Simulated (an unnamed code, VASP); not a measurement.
# Cross-check of Mg (Magnesium) between VASP and the unnamed code, part 2 of 2

One calculation is typed for both programs; each brings its own data sets. How far apart do they land? The cell is taken from a series of runs on this material, whose earlier steps may have relaxed, scaled, displaced or heated it; both programs get it as it stands.

VASP 6.6.1 and the unnamed code.

So far: Set-up; VASP: relaxation of cell and atoms, r2SCAN with rVV10.

## (3) the unnamed code: relaxation of cell and atoms, r2SCAN with rVV10

Level of this step: the unnamed code beside VASP: Kohn-Sham DFT, plane waves, r2SCAN with rVV10 (unnamed code).

The unnamed code runs on its PAW soft_1 files.

The same cell, functional, mesh and smearing now go to the unnamed code, which takes its cutoff from its data sets.

Contents of input.yaml:

```yaml
crystal:
  lattice:
    - [3.1776829496, 0.0, 0.0]
    - [-1.5888414748, 2.7519541595, 0.0]
    - [0.0, 0.0, 5.1436825324]
  atoms:
    - { symbol: Mg, position: [0.3333333333, 0.6666666667, 0.25] }
    - { symbol: Mg, position: [0.6666666667, 0.3333333333, 0.75] }
kpoints:
  mp_grid: { grid: [18, 18, 10] }
hamiltonian:
  xc: r2scan
  dispersion: rvv10
  pseudopotentials: { kind: paw, paw: { folder: soft_1 } }
scf:
  occupations: { method: methfessel_paxton, width: 0.2 }
output:
  forces: true
  stress: true
  eigenvalues: true
relax:
  adjacent_minimum: "off"
  f_tol: 0.001
  max_steps: 60
  cell: { stress_tol: 0.01 }
```

The run is started by

```console
$ dft run input.yaml --threads 8 --pin off --max-ram 15360MiB --backend cpu --events-out ev --progress --plain --runs-dir out
```

Numbers of over 12 decimals in the logs are rounded to 6 here.

Log:

```text
Engine: dft, x86_64-unknown-linux-gnu
Pseudopotentials: kind: paw
Pseudopotential: Mg, paw, valence charge 10, recommended cutoff 500 eV (meta_gga), soft_1/Mg.paw
Functional definition: r2SCAN+rVV10
  parameter k0 = 0.174
  parameter k1 = 0.065
  parameter a1 = 4.9479
  exchange = r2scan_x(k0 = k0, k1 = k1, a1 = a1)
  correlation = r2scan_c + rvv10(11.95, 0.0093)
Crystal: 2 atoms, lattice volume = 44.981 Å³
Basis set: ecut = 500 eV, 1105 PW (Γ), exchange–correlation on 108×108×180 points (64 copies of the dense FFT grid, shifted against one another)
Bands: 14, of which v1, the nominal top of the filled ones, is band 10 counted from 1 (9 counted from 0)
Symmetry: 24 space group operations
Space group: P63/mmc (ITA 194), of the structure as read, at distance tolerance 3.6e-5 Å
k-points: 222 of 3240
Non-local potential: Mg, projectors of the file, l = 0: 3, l = 1: 2, l = 2: 1
PAW form: soft (Blöchl's): semilocal exchange-correlation on the pseudo side does not see the compensation charge
rVV10 density: all electrons in the spheres
PAW frozen core: Mg, regenerated for the run's functional (the file was generated under x = pbe(κ = 0.804, μ = 0.219515), c = pbe(β = 0.066725))
PAW one-centre angular grid: Mg, 302 points (default); XC on 224 Gauss nodes
Initial density: superposition of atomic densities (chi_scale 0.1, normalization cell)
Initial wavefunctions: pseudopotential atomic-orbital guess
Functional: x = r2scan, c = r2scan + rvv10(b = 11.95, C = 0.0093); τ floored in thin density (d = 2e-4 eV/Å³)
iter 1 solved again at ethr=5.48e-4 eV; its pass at ethr=3.10e-3 eV (dr2=1.10e-1 eV) is discarded
SCF iter   1: F=—  HF=-3851.855383 eV  |F-HF|=—  |Δ(HF+E_count)|=         —  Δρ=1.47e-2  dr2=1.09e-1  dr2_τ=6.02e-4  ethr=5.48e-4  ⟨swp⟩=1.0  Hψ=21292  notcnv=0
preconditioner: auto → none  [metal: Δε(μ)=0.006 eV  Ē_g=7.555 eV  σ=0.200 eV  W_gap=0.02  n_scr=8 (ndim 8)  ℏωp=11.1 eV  f_vac=0.000  D(μ)=0.75/eV (n_scr^D=2)  sad-step TF]
SCF iter   2: F=—  HF=-3851.945094 eV  |F-HF|=—  |Δ(HF+E_count)|=   8.97e-2  S|Δr|=    0.00e0  Δρ=1.09e-2  dr2=6.71e-2  dr2_τ=2.34e-4  ethr=5.47e-4  ⟨swp⟩=2.0  Hψ=4438  notcnv=0
SCF iter   3: F=—  HF=-3851.961960 eV  |F-HF|=—  |Δ(HF+E_count)|=   1.69e-2  S|Δr|=    0.00e0  Δρ=2.18e-3  dr2=7.94e-4  dr2_τ=5.00e-5  ethr=3.35e-4  ⟨swp⟩=2.0  Hψ=4438  notcnv=0
SCF iter   4: F=—  HF=-3851.961885 eV  |F-HF|=—  |Δ(HF+E_count)|=   7.43e-5  S|Δr|=    0.00e0  Δρ=2.64e-4  dr2=1.89e-5  dr2_τ=1.92e-6  ethr=3.97e-6  ⟨swp⟩=2.0  Hψ=4907  notcnv=0
SCF iter   5: F=—  HF=-3851.961919 eV  |F-HF|=—  |Δ(HF+E_count)|=   3.34e-5  S|Δr|=    0.00e0  Δρ=4.33e-5  dr2=7.71e-7  dr2_τ=1.93e-8  ethr=9.47e-8  ⟨swp⟩=2.0  Hψ=5321  notcnv=0
SCF iter   6: F=-3851.961919 eV  HF=-3851.961919 eV  |F-HF|=2.75e-8  |Δ(HF+E_count)|=   4.22e-7  S|Δr|=    0.00e0  Δρ=1.10e-5  dr2=6.66e-8  dr2_τ=1.60e-9  ethr=5.00e-10  ⟨swp⟩=6.0  Hψ=12963  notcnv=0
SCF 1 converged in 6 iterations: F = -3851.961919 eV  dr2 = 6.66e-8
  greatest PAW one-centre occupation: 1.000 electrons in one spin orbital (limit 2), on the Mg atom at site 1 (counted from 0), in its partial waves of l = 0
relax step   1: F+E_penalty+E_count = -3851.96191925 eV  Δ(F+E_penalty+E_count) = +0.000e0 eV  max|allowed force component| = 7.401e-17 eV/Å  Δτ_max = 0.0000 Å  P = -0.006 GPa  Ω = 44.981 Å³  (6 SCF iters, dr2 threshold 1.00e-7 eV, accepted)
[...]
relax step   2: F+E_penalty+E_count = -3851.96196716 eV  Δ(F+E_penalty+E_count) = -4.791e-5 eV  max|allowed force component| = 4.626e-17 eV/Å  Δτ_max = 0.0000 Å  P = -0.002 GPa  Ω = 44.975 Å³  energy of the carried Pulay correction = +8.781e-7 eV  (3 SCF iters, dr2 threshold 3.96e-8 eV, accepted)
[...]
relax step   3: F+E_penalty+E_count = -3851.96197882 eV  Δ(F+E_penalty+E_count) = -1.166e-5 eV  max|allowed force component| = 3.701e-17 eV/Å  Δτ_max = 0.0000 Å  P = -0.000 GPa  Ω = 44.973 Å³  energy of the carried Pulay correction = +1.307e-6 eV  (3 SCF iters, dr2 threshold 7.52e-9 eV, accepted)
[...]
relax step   4: F+E_penalty+E_count = -3851.96197770 eV  Δ(F+E_penalty+E_count) = +1.121e-6 eV  max|allowed force component| = 5.782e-17 eV/Å  Δτ_max = 0.0000 Å  P = -0.000 GPa  Ω = 44.973 Å³  stress off target by 5.22e-4 GPa  SCF on the basis re-selected at this cell (its energy is not comparable with the rows above)  (5 SCF iters)
basis re-selected at this cell: Δ(F+E_penalty+E_count) = +1.121e-6 eV, ΔP = +0.000 GPa vs the last step (what re-selecting the basis moved, of the pressure what is left beyond the Pulay correction that the steps carried, after the strain that the cell walked since its last selection, with what the two solves' SCF thresholds leave and, on support functions, any second-order correction that the steps lacked; it is no m [...]
SCF converged after 5 iterations
Stability not checked: this state was not tested for a lower state beside it, because cold or Methfessel-Paxton smearing, or corrected tetrahedra, fill the levels in a way that the test cannot read (fill_not_monotonic; see scf.lower_state_search)
Free energy (F): -3851.961978 eV
Harris-Foulkes:  -3851.961978 eV  (|F-HF|=9.09e-13)
Internal energy: -3851.962037 eV  (E = F + TS)
E sigma→0 (E₀):  -3851.961993 eV
Entropy (-TS):   0.000059 eV (0.030 meV/atom)
Fermi energy:    5.788955 eV
--- Per-component energies (eV) ---
  E_band       = -739.834811
  E_kinetic    = 137.306218
  E_local      = -3414.610542  (includes V_loc(G=0)·N_el)
  E_nonlocal   = 391.424128
  E_hartree    = 1164.408219
  E_xc         = -47.247564
  E_vxc        = -68.678813  (∫ρ·V_xc dr)
  E_paw        = -609.782749  (= ΣΔE_a)
  E_vpaw       = -118.354591  (= ΣTr[D̂ρ^β])
  E_aug_tail   = -0.000037  (compensation charges beyond the density's cutoff)
  E_vtau       = 4.262386  (kinetic-family band-sum trace: ∫τ·v_τ [+ j·A + Jᵃ·Aᵃ] dr)
  E_ewald      = -1473.407294
  E_core_change = -0.052416  (= ΣΔE_core)
  E_smearing   = 0.000059  (= −TS)
  E_closure    = 0.000000  (closes the sum)
  Σ components = -3851.961978   (vs F -3851.961978, Δ=0.00e0)
--- Forces (eV/Å), atoms counted from 1 ---
  atom   1  Mg    -0.00000000    -0.00000000    -0.00000000
  atom   2  Mg     0.00000000     0.00000000     0.00000000
  max |Σ_I F_I| component: 4.63e-18 eV/Å
--- Stress (GPa, compression-positive) ---
       -0.000377      -0.000000       0.000000
        0.000000      -0.000377      -0.000000
        0.000000      -0.000000       0.000522
  P = ⅓ Tr σ = -0.0001 GPa (-0.001 kbar)
--- Band table (eV; the first three rows and the last of 222) ---
  k-point 0: bands = [... 6 lower, -38.2026, -38.2026, -1.6954, 3.8872, 4.6629, 17.5136, 17.5136, 17.7329]
  k-point 1: bands = [... 6 lower, -38.2028, -38.2028, -1.6340, 3.1042, 5.5510, 17.5594, 17.5594, 17.7700]
  k-point 2: bands = [... 6 lower, -38.2032, -38.2032, -1.4504, 2.1350, 6.8356, 16.5020, 17.6932, 17.6932]
  k-point 221: bands = [... 6 lower, -38.2100, -38.2100, 5.9352, 5.9352, 6.3744, 6.3744, 7.6955, 7.6955]
--- Relaxed structure (3 steps of the walk, 3 accepted, 1 SCFs on fresh bases) ---
  F+E_penalty+E_count = -3851.96197770 eV   max|allowed force component| = 5.782e-17 eV/Å   (the final SCF, on the basis selected at the relaxed cell)
  cell:  # Å, volume = 44.9728 Å³
    - [3.181152, 0, 0]
    - [-1.590576, 2.754958, 0]
    - [0, 0, 5.131573]
  atoms:
    - { symbol: Mg, position: [0.333333, 0.666667, 0.25] }
    - { symbol: Mg, position: [0.666667, 0.333333, 0.75] }
```

Run time: 7 s. Hardware: 8 threads of AMD EPYC 7B13 (Zen 3), shared host; peak memory 0.72 GiB.

In the SCF lines HF is the Harris–Foulkes energy and dr2 the Hartree energy of the density residual, in eV; the loop may stop once dr2 is under the threshold and the program's other checks hold. Hψ counts applications of the Hamiltonian.

## (4) Side by side

Known differences besides the potentials themselves: VASP keeps PBE cores, the unnamed code makes them for the functional; the data sets hold 20 valence electrons in the unnamed code (on its PAW soft_1 files) and 4 in VASP; the cutoff is 500 eV in the unnamed code and 660 eV in VASP; the unnamed code adds a Pulay correction to the stress that steers its cell, VASP none. Total energies have different zeros and are not compared.

Compared:

```
                                         quantity  unnamed  VASP  difference
                                      volume (Å³)   44.97  44.62     +0.79 %
edge a after relaxation, in the typed setting (Å)   3.181  3.172     +0.30 %
edge c after relaxation, in the typed setting (Å)   5.132  5.122     +0.19 %
```

## (5) VASP: zone-centre phonons, r2SCAN with rVV10

Second derivatives magnify differences that forces hide, and they need a tight electronic threshold.

Contents of INCAR:

```
SYSTEM = Mg
PREC = Accurate
ENCUT = 660
EDIFF = 1E-08
NELM = 120
ISMEAR = 1
SIGMA = 0.2
LREAL = .FALSE.
ALGO = Normal
METAGGA = R2SCAN
LUSE_VDW = .TRUE.
IVDW_NL = 2
BPARAM = 11.95
CPARAM = 0.0093
LASPH = .TRUE.
NBANDS = 8
LORBIT = 11
LWAVE = .FALSE.
LCHARG = .FALSE.
ISIF = 2
IBRION = 6
NFREE = 2
POTIM = 0.015
NSW = 1
GGA_COMPAT = .FALSE.
LMIXTAU = .TRUE.
KPAR = 2
```

Contents of POSCAR:

```
Mg
1.0
    3.1811516540      0.0000000000      0.0000000000
   -1.5905758270      2.7549581456      0.0000000000
    0.0000000000      0.0000000000      5.1315729285
Mg
2
Direct
    0.3333333334      0.6666666668      0.2500000000
    0.6666666668      0.3333333334      0.7500000000
```

Contents of KPOINTS:

```
Automatic mesh
0
Gamma
18 18 10
0 0 0
```

The projector-augmented-wave data sets are Mg (PBE family, release 64).

The run is started by

```console
$ mpirun -np 2 vasp_std
```

Log:

```text
[banner, memory and clock lines left out]
running    2 mpi-ranks, on    1 nodes
[...]
[... a notice as in an earlier step ...]

 [... a notice as in an earlier step ...]

 LDA part: xc-table for (None), standard interpolation
 POSCAR, INCAR and KPOINTS ok, starting setup
[...]
entering main loop
       N       E                     dE             d eps       ncg     rms          rms(c)
Total rVV10 correction in eV:      0.2410268    10.5513600
Total rVV10 correction in eV:      0.2410268    10.5513600
DAV:   1    -0.509791706066E+01   -0.50979E+01   -0.15288E+03  3552   0.443E+02
DAV:   2    -0.807799514145E+01   -0.29801E+01   -0.28423E+01  4792   0.249E+01
DAV:   3    -0.809636903373E+01   -0.18374E-01   -0.18339E-01  4888   0.262E+00
DAV:   4    -0.809642013122E+01   -0.51097E-04   -0.51097E-04  5000   0.115E-01
DAV:   5    -0.809642032039E+01   -0.18917E-06   -0.18909E-06  4776   0.526E-03    0.964E-01
Total rVV10 correction in eV:      0.2401632    10.5513600
Total rVV10 correction in eV:      0.2401632    10.5513600
[...]
Total rVV10 correction in eV:      0.2392533    10.5513600
Total rVV10 correction in eV:      0.2392533    10.5513600
DAV:  13    -0.805800847484E+01   -0.75900E-05   -0.12690E-06  3848   0.113E-02    0.315E-04
Total rVV10 correction in eV:      0.2392535    10.5513600
Total rVV10 correction in eV:      0.2392535    10.5513600
DAV:  14    -0.805800543582E+01    0.30390E-05   -0.45848E-07  3920   0.529E-03    0.742E-05
Total rVV10 correction in eV:      0.2392536    10.5513600
Total rVV10 correction in eV:      0.2392536    10.5513600
DAV:  15    -0.805800555008E+01   -0.11426E-06   -0.95447E-09  4136   0.518E-04    0.356E-05
[...]
Total rVV10 correction in eV:      0.2392535    10.5513600
Total rVV10 correction in eV:      0.2392535    10.5513600
Total rVV10 correction in eV:      0.2392535    10.5513600
   1 F= -.80580055E+01 E0= -.80580142E+01  d E =0.261819E-04
[... from here on, the cycles between the ionic steps are left out ...]
   2 F= -.80579136E+01 E0= -.80579222E+01  d E =0.258274E-04
   3 F= -.80579136E+01 E0= -.80579222E+01  d E =0.258273E-04
   4 F= -.80576496E+01 E0= -.80576595E+01  d E =0.297592E-04
   5 F= -.80576496E+01 E0= -.80576595E+01  d E =0.297593E-04
 Finite differences progress:
  Degree of freedom:   2/  2
  Displacement:        2/  2
  Total:               4/  4
```

Hardware: 2 MPI ranks of AMD EPYC 9R45 (Zen 5), shared host.

OUTCAR, selected parts (step 5):

```text
  Total       -0.0856932     -0.0856932     -0.0849457      0.0000000      0.0000000      0.0000000
  in kB       -3.0528614     -3.0528614     -3.0262319      0.0000000      0.0000000      0.0000000
  external PRESSURE =      -3.0439849 kB  Pullay stress =       0.0000000 kB

 POSITION                                       TOTAL-FORCE (eV/Angst)
 -----------------------------------------------------------------------------------
      0.00000      1.83664      1.26789         0.000000      0.000000      0.047457
      1.59058      0.91832      3.84868         0.000000      0.000000     -0.047457
 -----------------------------------------------------------------------------------
    total drift:                               -0.000000      0.000000      0.000059

  FREE ENERGIE OF THE ION-ELECTRON SYSTEM (eV)
  ---------------------------------------------------
  free  energy   TOTEN  =        -8.0576496047 eV

  energy  without entropy=       -8.0576793641  energy(sigma->0) =       -8.05765952

[... 1 part as in an earlier step ...]

[... 2 further parts left out ...]
[key lines of the parts left out:]
E-fermi :   2.7429
```

The last energy, forces, stress and levels in OUTCAR belong to the last displaced cell, not to the cell of POSCAR.

Levels, forces or a CONTCAR printed for this step are those of its last displaced cell, not of the structure at rest.

## (6) the unnamed code: zone-centre phonons, r2SCAN with rVV10

The same cell, functional, mesh and smearing now go to the unnamed code, which takes its cutoff from its data sets.

The cell is taken from a series of runs on this material, whose earlier steps may have relaxed, scaled, displaced or heated it; both programs get it as it stands.

input.yaml, the sections that differ from step 3:

```yaml
crystal:
  lattice:
    - [3.181151654, 0.0, 0.0]
    - [-1.590575827, 2.7549581456, 0.0]
    - [0.0, 0.0, 5.1315729285]
  atoms:
    - { symbol: Mg, position: [0.3333333333, 0.6666666667, 0.25] }
    - { symbol: Mg, position: [0.6666666667, 0.3333333333, 0.75] }
output:
  eigenvalues: true
phonons:
  method: fd
  supercell: [1, 1, 1]
# kpoints, hamiltonian, scf: as in step 3
# relax: removed
```

The run is started by

```console
$ dft run input.yaml --threads 8 --pin off --max-ram 15360MiB --backend cpu --events-out ev --progress --plain --runs-dir out
```

Log:

```text
[...]
Crystal: 2 atoms, lattice volume = 44.973 Å³
Basis set: ecut = 500 eV, 1105 PW (Γ), exchange–correlation on 135×135×225 points (125 copies of the dense FFT grid, shifted against one another)
Bands: 14, of which v1, the nominal top of the filled ones, is band 10 counted from 1 (9 counted from 0)
Symmetry: 24 space group operations
k-points: 222 of 3240
[...]
rVV10 density: all electrons in the spheres
[...]
largest difference from the sums on the solved wave vectors: F 5.73e-1 eV, S 8.31e-4 and C_V 2.58e-4 eV/K
  zero-point energy: 0.046151 eV/cell   skipped modes (ω ≤ 0): 3   left out of the sums: 8.61e-5 of the cell's modes: C_V's classical limit lies that fraction below 3 k_B per atom; for a crystal, a wire or a layer, F and S can be off by more, and a phonons.interpolated_qmesh denser along its periods is the remedy for the sampling
[key lines of the parts left out:]
SCF converged after 2 iterations
Free energy (F): -3851.962004 eV
Fermi energy:    5.788956 eV
```

Wall time 23 s (8 threads of AMD EPYC 7B13 (Zen 3), shared host); peak memory 1.5 GiB.

## (7) Comparison

What differs besides the data sets and the points named for the pairs above, as far as they apply: the data sets hold 20 valence electrons in the unnamed code (on its PAW soft_1 files) and 4 in VASP; VASP uses finite displacements, the unnamed code perturbation theory. Total energies have different zeros and are not compared.

Compared:

```
                  quantity  unnamed  VASP  difference
optical mode 1 to 2 (cm⁻¹)   136.0  135.6     +0.30 %
     optical mode 3 (cm⁻¹)   268.0  266.1     +0.74 %
```

Modes are paired by rising frequency, not by their patterns, so a pair may set unlike modes beside each other; they are those without the splitting of longitudinal modes.

## (8) What came out

| Item | Value |
| --- | --- |
| difference in volume (relaxation of cell and atoms, r2SCAN with rVV10) | 0.79 % |
| r.m.s. difference of the optical zone-centre modes, each program's sorted by frequency (zone-centre phonons, r2SCAN with rVV10) | 1.2 cm⁻¹ |
| difference in optical mode 3 (zone-centre phonons, r2SCAN with rVV10) | +0.7 % |

The difference in volume is 0.79 % (relaxation of cell and atoms, r2SCAN with rVV10), within the 1.2 % picked in this series as the mark of a large difference, as far as the stopping tolerances let one tell. The data sets hold unlike numbers of valence electrons (20 in the unnamed code and 4 in VASP), so part of the differences may come from the potentials. Among the rows given in per cent, the largest difference of the zone-centre phonons, r2SCAN with rVV10 pair is in optical mode 3, +0.7 %. How closely two codes agree says nothing of how well the functional describes the real material.

[Lines on the potential files, build, host, timing and source positions are cut from VASP's logs without a mark.]

[Logs are printed without paths, hosts, clocks, repeated set-up lines and the standing remarks that a program may print on its own settings, such as how far it seeks lower states.]

[Hosts, paths, dates, database ids (printed as entryN), source tags and the programs' standing remarks are cut or masked in the printed files.]

[VASP runs that did not converge can be left out without a line of their own.]
